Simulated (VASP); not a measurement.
# Y8P8O31 (a cell with a defect) in VASP: notebook, part 2 of 2

VASP 6.6.1. The steps go on from the part before.

## Step 3: Single point, LDA

Input file INCAR:

```
SYSTEM = Y8P8O31
PREC = Accurate
ENCUT = 520
EDIFF = 1E-6
ISMEAR = -1
SIGMA = 0.01
LREAL = Auto
LASPH = .True.
NELM = 60
ALGO = Normal
ISIF = 2
LWAVE = .False.
LCHARG = .True.
GGA = CA
LELF = .True.
LVHAR = .True.
NBANDS = 186
```

Input file KPOINTS:

```
regular mesh
0
Gamma
  1 1 1
  0 0 0
```

Input file POSCAR:

```
Y8P8O31
1.0
    0.0000000000      6.8120032200      5.9613202100
    6.8120032200      0.0000000000      5.9613202100
    6.8120032200      6.8120032200      0.0000000000
Y P O
8 8 31
Direct
    0.0009398479     -0.0002846175     -0.0008095605
    0.2494959703      0.2510975384      0.2506124738
    0.4952217061      0.5032865635      0.5049099086
    0.7495344954      0.7510569465      0.7506511664
    0.1249489320      0.6235149697      0.8751921107
    0.3741942029      0.8766926134      0.1246156630
    0.6253015527      0.1160073965      0.3748471987
    0.8755152214      0.3753723498      0.6259371009
    0.1244091617      0.6263975139      0.3748340851
    0.3739538894      0.8737712526      0.6261935484
    0.6253023217      0.1255043262      0.8757230817
    0.8707540553      0.3767115053      0.1293909034
   -0.0013464926      0.0023423709      0.4995692776
    0.2541915694      0.2492895009      0.7459410076
    0.5005721302      0.5004190629      0.0014891833
    0.7522383930      0.7445412572      0.2478923220
    0.0859984088      0.2561280609      0.7385567373
    0.3327573531      0.5059061769      0.9938361533
    0.5844801107      0.7486880340      0.2406817078
    0.8272766292      0.0149302331      0.4921716923
    0.2057856017      0.8807769534      0.7943557828
    0.4576506912      0.1320780588      0.0454941674
    0.9546303289      0.6350989284      0.5424766584
    0.1320438635      0.4577172147      0.3675606883
    0.3820417567      0.7049316321      0.6181137642
    0.6325913736      0.9571691646      0.8681050418
    0.8768309333      0.2059480255      0.1233354038
    0.0063251866      0.8323494200      0.6673694856
    0.2615878498      0.0805405867      0.9141228759
    0.5079933356      0.3342181822      0.1728509392
    0.7594503928      0.5737255217      0.4156542691
    0.1667855985      0.9942718998      0.3308625666
    0.4250435601      0.2457271025      0.5750784992
    0.6692677605      0.4917862164      0.8333462670
    0.9209053377      0.7410430941      0.0792193451
    0.0457869714      0.3658075478      0.1316194618
    0.2932008972      0.6183393251      0.3830718841
    0.5433813848      0.8655106659      0.6327294768
    0.7942933413      0.1182067836      0.8827392081
    0.1173923190      0.7950992970      0.2058376671
    0.3674233219      0.0414663992      0.4567593415
    0.6170687671      0.2944664211      0.7069223540
    0.8685445858      0.5430432461      0.9543332992
    0.2441377349      0.4177114174      0.7560055131
    0.4925234942      0.6700446709      0.0076265917
    0.7413747938      0.9125873625      0.2587529165
    0.9925230044      0.1700503020      0.5076229656
```

Potentials or basis: VASP PAW LDA potentials, release 64 (Y_sv, P, O).

Command:

```bash
$ cat potpaw_LDA.64/Y_sv/POTCAR potpaw_LDA.64/P/POTCAR potpaw_LDA.64/O/POTCAR > POTCAR
$ mpirun -np 1 vasp_gam > vasp.out
```

OUTCAR:

```text
SYSTEM = Y8P8O31
   PREC = Accurate
   ENCUT = 520
   EDIFF = 1E-6
   ISMEAR = -1
   LREAL = Auto
   LASPH = .True.
   NELM = 60
   ISIF = 2
   GGA = CA

 ion  position               nearest neighbor table
   1  0.001  1.000  0.999-  39 2.26  40 2.26  21 2.26  27 2.30  35 2.36  17 2.36  29 2.36  46 2.38
                            14 3.00  16 3.00   7 3.69   8 3.71   6 3.71   5 3.72
   2  0.249  0.251  0.251-  36 2.26  24 2.27  22 2.27  41 2.27  18 2.34  47 2.34  32 2.35  30 2.38
                            13 2.98  15 2.98   7 3.70   5 3.71   8 3.71   6 3.72
   3  0.495  0.503  0.505-  25 2.21  37 2.27  42 2.27  44 2.30  19 2.33  31 2.33  33 2.33  14 2.95
                            16 2.97   5 3.66   8 3.73   6 3.73   7 3.84
   4  0.750  0.751  0.751-  43 2.26  26 2.27  23 2.27  38 2.27  28 2.34  45 2.34  34 2.35  20 2.38
                            15 2.98  13 2.98   7 3.70   5 3.71   6 3.71   8 3.72
   5  0.125  0.624  0.875-  35 2.25  44 2.27  28 2.29  18 2.29  36 2.34  43 2.34  25 2.35  21 2.35
                            10 2.98  12 2.99   3 3.66   4 3.71   2 3.71   1 3.72
   6  0.374  0.877  0.125-  45 2.27  29 2.27  32 2.27  19 2.28  40 2.35  26 2.35  22 2.35  37 2.36
                            11 2.98   9 2.98   1 3.71   4 3.71   2 3.72   3 3.73
   7  0.625  0.116  0.375-  46 2.24  20 2.26  30 2.26  33 2.29  27 2.31  38 2.32  41 2.32  10 2.94
                            12 3.02   1 3.69   4 3.70   2 3.70   3 3.84
   8  0.876  0.375  0.626-  47 2.27  17 2.27  34 2.27  31 2.28  39 2.35  24 2.35  23 2.35  42 2.36
                             9 2.98  11 2.98   1 3.71   2 3.71   4 3.72   3 3.73
   9  0.124  0.626  0.375-  24 1.54  23 1.54  40 1.54  37 1.54   8 2.98   6 2.98
  10  0.374  0.874  0.626-  21 1.53  41 1.54  38 1.54  25 1.54   7 2.94   5 2.98
  11  0.625  0.126  0.876-  26 1.54  22 1.54  39 1.54  42 1.54   6 2.98   8 2.98
  12  0.871  0.377  0.129-  27 1.55  36 1.56  43 1.56   5 2.99   7 3.02
  13  0.999  0.002  0.500-  32 1.54  47 1.54  28 1.54  20 1.54   2 2.98   4 2.98
  14  0.254  0.249  0.746-  29 1.53  17 1.53  44 1.54  33 1.55   3 2.95   1 3.00
  15  0.501  0.500  0.001-  34 1.54  45 1.54  18 1.54  30 1.54   4 2.98   2 2.98
  16  0.752  0.745  0.248-  35 1.53  46 1.54  31 1.54  19 1.54   3 2.97   1 3.00
  17  0.086  0.256  0.739-  14 1.53   8 2.27   1 2.36
  18  0.333  0.506  0.994-  15 1.54   5 2.29   2 2.34
  19  0.584  0.749  0.241-  16 1.54   6 2.28   3 2.33
  20  0.827  0.015  0.492-  13 1.54   7 2.26   4 2.38
  21  0.206  0.881  0.794-  10 1.53   1 2.26   5 2.35
  22  0.458  0.132  0.045-  11 1.54   2 2.27   6 2.35
[... 23 lines left out ...]
  46  0.741  0.913  0.259-  16 1.54   7 2.24   1 2.38
  47  0.993  0.170  0.508-  13 1.54   8 2.27   2 2.34

  LATTYP: Found a body centered tetragonal cell.
 ALAT       =     9.6336273407
 C/A-ratio  =     1.2376065628

  Lattice vectors:

 A1 = (   0.0000000000,  -6.8120032200,  -5.9613202100)
 A2 = (   0.0000000000,   6.8120032200,  -5.9613202100)
 A3 = (   6.8120032200,   0.0000000000,   5.9613202100)

Analysis of symmetry for initial positions (statically):
=====================================================================
 Subroutine PRICEL returns:
 Original cell was already a primitive cell.

 Routine SETGRP: Setting up the symmetry group for a
 body centered tetragonal supercell.

 Subroutine GETGRP returns: Found  1 space group operations
 (whereof  1 operations were pure point group operations)
 out of a pool of 16 trial point group operations.

The static configuration has the point symmetry C_1 .

Analysis of symmetry for dynamics (positions and initial velocities):
=====================================================================
 Subroutine PRICEL returns:
 Original cell was already a primitive cell.

[... 157 lines left out ...]
   total plane-waves  NPLWV = 352800
   dimension x,y,z NGX =    70 NGY =   70 NGZ =   72
   dimension x,y,z NGXF=   140 NGYF=  140 NGZF=  144
   ions per type =               8   8  31
   NGX,Y,Z   is equivalent  to a cutoff of  12.86, 12.86, 12.42 a.u.
   NGXF,Y,Z  is equivalent  to a cutoff of  25.71, 25.71, 24.85 a.u.
 SYSTEM =  Y8P8O31
   PREC   = accura    normal or accurate (medium, high low for compatibility)
   ISTART =      0    job   : 0-new  1-cont  2-samecut
   ICHARG =      2    charge: 1-file 2-atom 10-const
   ISPIN  =      1    spin polarized calculation?
   LNONCOLLINEAR =      F non collinear calculations
   LSORBIT =      F    spin-orbit coupling
   LASPH  =      T    aspherical Exc in radial PAW
   ENCUT  =  520.0 eV  38.22 Ry    6.18 a.u.  16.83 16.83 17.91*2*pi/ulx,y,z
   NELM   =     60;   NELMIN=  2; NELMDL= -5     # of ELM steps
   EDIFF  = 0.1E-05   stopping-criterion for ELM
   LREAL  =      T    real-space projection
   EDIFFG = 0.1E-04   stopping-criterion for IOM
   NSW    =      0    number of steps for IOM
   IBRION =     -1    ionic relax: 0-MD 1-quasi-New 2-CG
   NFREE  =      0    steps in history (QN), initial steepest desc. (CG)
   ISIF   =      2    stress and relaxation
   ISYM   =      2    0-nonsym 1-usesym 2-fastsym
   POTIM  = 0.5000    time-step for ionic-motion
   TEBEG  =    0.0;   TEEND  =   0.0 temperature during run
   PSTRESS=    0.0 pullay stress
   NELECT =     314.0000    total number of electrons
   NUPDOWN=      -1.0000    fix difference up-down
   EMIN   =  10.00;   EMAX   =-10.00  energy-range for DOS
   EFERMI =   0.00;   METHOD = LEGACY
   ISMEAR =    -1;   SIGMA  =   0.01  broadening in eV -4-tet -1-fermi 0-gaus
   EFERMI_NEDOS =   21; number of points for ismear=-14 and -15
   IALGO  =     38    algorithm
   IMIX   =      4    mixing-type and parameters
     AMIX     =   0.40;   BMIX     =  1.00
     AMIX_MAG =   1.60;   BMIX_MAG =  1.00
  volume/ion in A,a.u.               =      11.77        79.44
  Fermi-wavevector in a.u.,A,eV,Ry     =   1.355431  2.561393 24.996522  1.837193
  Thomas-Fermi vector in A             =   2.482519
   LORBIT       =      0    0 simple, 1 ext, 2 COOP (PROOUT), +10 PAW based schemes
   GGA     = CA    functional components
   LHFCALC =     F    Hartree Fock is set to
   AEXX    =    0.0000 exact exchange contribution
   IVDW    =     0    specifies the selected vdW correction
   LEPSILON=     F    determine dielectric tensor
   LRPA    =     F    only Hartree local field effects (RPA)
 non-spin polarized calculation
  energy-cutoff  :      520.00
  volume of cell :      553.25
 maximum number of plane-waves:      7448
 NGX is ok and might be reduce to    70
   NGX = 33   NGY = 33   NGZ = 35

 number of electron     314.0000001 magnetization

 Free energy of the ion-electron system (eV)
  ---------------------------------------------------
  ext. energy  EPLUGINS =         0.00000000
  ---------------------------------------------------
  free energy    TOTEN  =      -428.06344498 eV

  energy without entropy =     -428.06344498  energy(sigma->0) =     -428.06344498

 E-fermi :   4.5470     XC(G=0): -11.1046

 val. band max:        4.2907410954   @ k =   0.0000   0.0000   0.0000
 cond. band min:       8.1465091361   @ k =   0.0000   0.0000   0.0000
 fundamental gap:      3.8557680407
 Fermi energy:         4.5469508676

 k-point     1 :       0.0000    0.0000    0.0000
  band No.  band energies     occupation
      1     -37.2711      2.00000
      2     -37.1037      2.00000
      3     -37.0830      2.00000
      4     -37.0813      2.00000
      5     -37.0777      2.00000
      6     -36.9928      2.00000
[... 161 lines left out ...]
    168       9.3971      0.00000
    169       9.4824      0.00000
 [bands above 169 left out]

------------------------ aborting loop because EDIFF is reached ----------------------------------------

  FORCE on cell =-STRESS in cart. coord.  units (eV):
  Direction    XX          YY          ZZ          XY          YZ          ZX
  --------------------------------------------------------------------------------------
  -------------------------------------------------------------------------------------
  Total       -1.6516455     -3.5753981     -1.2831805      0.0058202     -0.0020391      0.1376579
  in kB       -4.7830540    -10.3541118     -3.7160041      0.0168548     -0.0059051      0.3986481
  external PRESSURE =      -6.2843899 kB  Pullay stress =       0.0000000 kB

 VOLUME and BASIS-vectors are now :
 -----------------------------------------------------------------------------
  energy-cutoff  :      520.00
  volume of cell :      553.25
      direct lattice vectors                 reciprocal lattice vectors
     0.000000000  6.812003220  5.961320210    -0.073399848  0.073399848  0.083874038
     6.812003220  0.000000000  5.961320210     0.073399848 -0.073399848  0.083874038
     6.812003220  6.812003220  0.000000000     0.073399848  0.073399848 -0.083874038

 POSITION                                       TOTAL-FORCE (eV/Angst)
 -----------------------------------------------------------------------------------
     13.61655      6.81289      5.96523         0.357762     -0.000252      0.062518
      3.41765      3.40674      2.98420        -0.024932     -0.374948     -0.033534
      6.86784      6.81290      5.95243        -0.674206      0.000022      0.121865
     10.22964     10.21927      8.94551        -0.024855      0.374092     -0.033545
     10.20920      6.81296      4.46183        -0.046287     -0.000516     -0.547867
      6.82092      3.39789      7.45694        -0.017885      0.058465     -0.002982
[... 39 lines left out ...]
      7.97917      6.81287      9.85980        -0.130201     -0.000261     -0.093088
      4.61631     10.21900      6.93047        -0.020355      0.086129     -0.065288
 -----------------------------------------------------------------------------------
    total drift:                               -0.004989     -0.001853     -0.005038

  FREE ENERGIE OF THE ION-ELECTRON SYSTEM (eV)
  ---------------------------------------------------
  free  energy   TOTEN  =      -428.0634449801 eV

  energy  without entropy=     -428.0634449801  energy(sigma->0) =     -428.06344498
```

Run time: 3.9 min. Hardware: 1 thread of AMD EPYC 7R43 (Zen 3), shared host; peak memory 0.47 GiB.

Results:

```
Free energy            : -428.0634 eV
Pressure               : -0.6 GPa
Largest force          : 3.337 eV/Å
Band gap on the k mesh : 3.86 eV
```

Forces in eV/Å, atoms in the order of the input:
```
Y    0.358  0.000  0.063
Y   -0.025 -0.375 -0.034
Y   -0.674  0.000  0.122
Y   -0.025  0.374 -0.034
Y   -0.046 -0.001 -0.548
Y   -0.018  0.058 -0.003
Y    0.250  0.000  1.018
Y   -0.018 -0.058 -0.002
P    0.002  0.028  0.015
P   -0.026  0.001  0.018
P    0.002 -0.029  0.014
P    2.673 -0.001 -1.997
P    0.039 -0.245 -0.074
P    0.073  0.001  0.070
P    0.039  0.245 -0.075
P   -0.173 -0.002 -0.157
O   -0.056  0.009  0.060
O    0.004  0.072  0.145
O    0.168 -0.045  0.155
O   -0.064  0.311 -0.017
O   -0.064  0.001  0.115
O   -0.105  0.016  0.075
O   -0.102 -0.019  0.075
O    0.100  0.008  0.078
O    0.127 -0.003  0.120
O    0.101 -0.011  0.079
O   -1.517 -0.001 -0.184
O    0.004 -0.071  0.143
O   -0.060 -0.001  0.057
O   -0.060 -0.310 -0.017
O    0.169  0.040  0.158
O    0.011  0.068 -0.062
O    0.165 -0.003 -0.210
O    0.011 -0.070 -0.060
O    0.131  0.002 -0.010
O   -0.560  0.575  0.906
O    0.036 -0.151 -0.102
O    0.007 -0.047 -0.143
O   -0.018 -0.101 -0.080
O   -0.023  0.103 -0.082
O    0.007  0.047 -0.147
O    0.030  0.154 -0.104
O   -0.558 -0.572  0.905
O   -0.143 -0.002 -0.027
O   -0.021 -0.082 -0.066
O   -0.130  0.000 -0.093
O   -0.020  0.086 -0.065
```

Levels at points of the mesh, in eV from the valence-band top:
```tsv
k point	band 155	band 156	band 157	band 158	band 159	band 160
(0.00, 0.00, 0.00)	-2.45	-2.14	0.00	3.86	3.98	4.05
```

Caveat: the k points lie up to 0.84 Å⁻¹ apart, too coarse for converged energies, forces and pressures.

## Step 4: Single point, LDA, collinear spin

Input file INCAR:

```
PREC = Accurate
ENCUT = 520
EDIFF = 1E-6
ISMEAR = -1
SIGMA = 0.01
LREAL = Auto
LASPH = True
NELM = 150
ALGO = Normal
ISIF = 2
LWAVE = False
LCHARG = False
ISPIN = 2
MAGMOM = 0.01 0 0 0 0 0 0 0 0 0 0 0.08 0 0 0 0 0 0 0.01 0.01 0 0 0 0 0 0 0.1 0 0 0.01 0.01 0 0 0 0 0.09 0 0 0 0 0 0 0.09 0 0 0 0
LORBIT = 11
NUPDOWN = 1.0
LMAXMIX = 4
NBANDS = 190
NELECT = 313.0
```

Input file KPOINTS:

```
Automatic mesh
0
Gamma
  1 1 1
```

Input file POSCAR:

```
Y8P8O31
1.0
    0.0000000000      6.8120032200      5.9613202100
    6.8120032200      0.0000000000      5.9613202100
    6.8120032200      6.8120032200      0.0000000000
Y P O
8 8 31
Direct
    0.0008069270     -0.0027803963     -0.0014786449
    0.2507135361      0.2513448086      0.2523849729
    0.4904008452      0.5052290182      0.5089303734
    0.7469362454      0.7551239820      0.7486046408
    0.1266168145      0.6272504278      0.8726996663
    0.3725867129      0.8777281430      0.1253219588
    0.6226806466      0.1132523236      0.3766412692
    0.8740065594      0.3763087249      0.6267431389
    0.1226597110      0.6275742379      0.3755402577
    0.3728211207      0.8748518839      0.6264985824
    0.6237924214      0.1264438429      0.8766690226
    0.8830052234      0.3747375928      0.1163071726
   -0.0027089306      0.0047260543      0.4991017006
    0.2526431077      0.2493878692      0.7466881453
    0.5002165269      0.5017976192      0.0020310714
    0.7514581461      0.7428938033      0.2478693459
    0.0842150359      0.2561921752      0.7397949467
    0.3320882231      0.5065223815      0.9951790969
    0.5842012943      0.7460360834      0.2406182484
    0.8254454912      0.0191635488      0.4905904143
    0.2049359279      0.8816627236      0.7943678344
    0.4567177055      0.1324647720      0.0471204640
    0.9521946850      0.6369858932      0.5426004666
    0.1309399812      0.4584716816      0.3684524294
    0.3807286759      0.7062577765      0.6186074983
    0.6308980389      0.9585166151      0.8684057519
    0.8753452179      0.2051093726      0.1240212690
    0.0041641771      0.8344585206      0.6672146975
    0.2595533124      0.0808531580      0.9150976350
    0.5087477507      0.3358677451      0.1738647029
    0.7587318032      0.5715139371      0.4151097337
    0.1653559319      0.9964636459      0.3306010673
    0.4237609327      0.2466718596      0.5755541625
    0.6686978804      0.4931168312      0.8339484146
    0.9203614657      0.7395128109      0.0789439647
    0.0478726882      0.3650657316      0.1297640783
    0.2909689216      0.6197418898      0.3845161412
    0.5420870078      0.8663498550      0.6329077935
    0.7932924533      0.1186073494      0.8833404986
    0.1160032632      0.7958903290      0.2060230978
    0.3664344924      0.0420049970      0.4572120513
    0.6148311559      0.2958799014      0.7083423483
    0.8695997806      0.5433498400      0.9513948831
    0.2407368512      0.4177985666      0.7586114459
    0.4924188522      0.6715421404      0.0076371865
    0.7403064417      0.9110603606      0.2590330721
    0.9916973036      0.1722624918      0.5069174377
```

Command:

```bash
$ cat potpaw_LDA.64/Y_sv/POTCAR potpaw_LDA.64/P/POTCAR potpaw_LDA.64/O/POTCAR > POTCAR
$ mpirun -np 1 vasp_gam > vasp.out
```

It took 10 min on 1 thread of AMD EPYC 7R43 (Zen 3), shared host; peak memory 0.58 GiB.

It converged, with:

| Quantity | Value |
| --- | --- |
| Free energy | -431.9492 eV |
| Largest force | 0.093 eV/Å |
| Net moment | 1.00 μB per cell |
| Site moments | Y +0.02, +0.00, +0.01 (each value once); P -0.00, +0.00, +0.19 (each value once); O +0.00, +0.01, -0.00, +0.10 (each value once) μB |
| Valence electrons inside the program's atomic spheres | Y 9.77, 9.80, 9.81 (each value once); P 2.45, 2.46, 2.44 (each value once); O 5.16, 5.15, 5.17, 5.18, 5.14 (each value once) |

Forces on the atoms (eV/Å):
```
Y    0.002  0.000  0.002
Y    0.002 -0.006 -0.003
Y    0.001  0.000  0.006
Y    0.002  0.006 -0.003
Y    0.004  0.000 -0.011
Y   -0.001 -0.002  0.001
Y    0.001  0.001  0.030
Y   -0.002  0.002  0.001
P   -0.004 -0.006 -0.003
P    0.003  0.000 -0.004
P   -0.005  0.004 -0.007
P   -0.017  0.000  0.018
P    0.004  0.000  0.008
P    0.012  0.001 -0.017
P    0.003  0.000  0.010
P   -0.008  0.000  0.016
O    0.001  0.050  0.060
O    0.002  0.053  0.063
O    0.001  0.045  0.057
O    0.002  0.046  0.055
O   -0.062  0.002  0.069
O   -0.052  0.001  0.060
O   -0.050  0.000  0.059
O    0.051 -0.002  0.060
O    0.060 -0.001  0.068
O    0.051 -0.001  0.059
O    0.029 -0.002  0.054
O   -0.001 -0.047  0.063
O   -0.006 -0.050  0.061
O   -0.001 -0.049  0.055
O   -0.002 -0.049  0.061
O    0.050  0.004 -0.064
O    0.040 -0.002 -0.047
O    0.051 -0.001 -0.062
O    0.059  0.001 -0.070
O   -0.009 -0.033 -0.042
O    0.000 -0.048 -0.057
O    0.002 -0.054 -0.066
O    0.002 -0.052 -0.061
O   -0.001  0.055 -0.064
O    0.003  0.053 -0.069
O   -0.003  0.049 -0.060
O   -0.009  0.032 -0.042
O   -0.048 -0.001 -0.058
O   -0.051  0.000 -0.062
O   -0.053  0.002 -0.064
O   -0.051 -0.001 -0.061
```

Caveat: the k points lie up to 0.84 Å⁻¹ apart, too coarse for converged energies, forces and pressures; the cell carries a net charge on a neutralising background, which shifts energy and pressure; the cell is charged against a uniform background, so pressure and absolute levels hang on convention; the total moment is fixed, so each spin has its own Fermi level and the state may be an excited one.
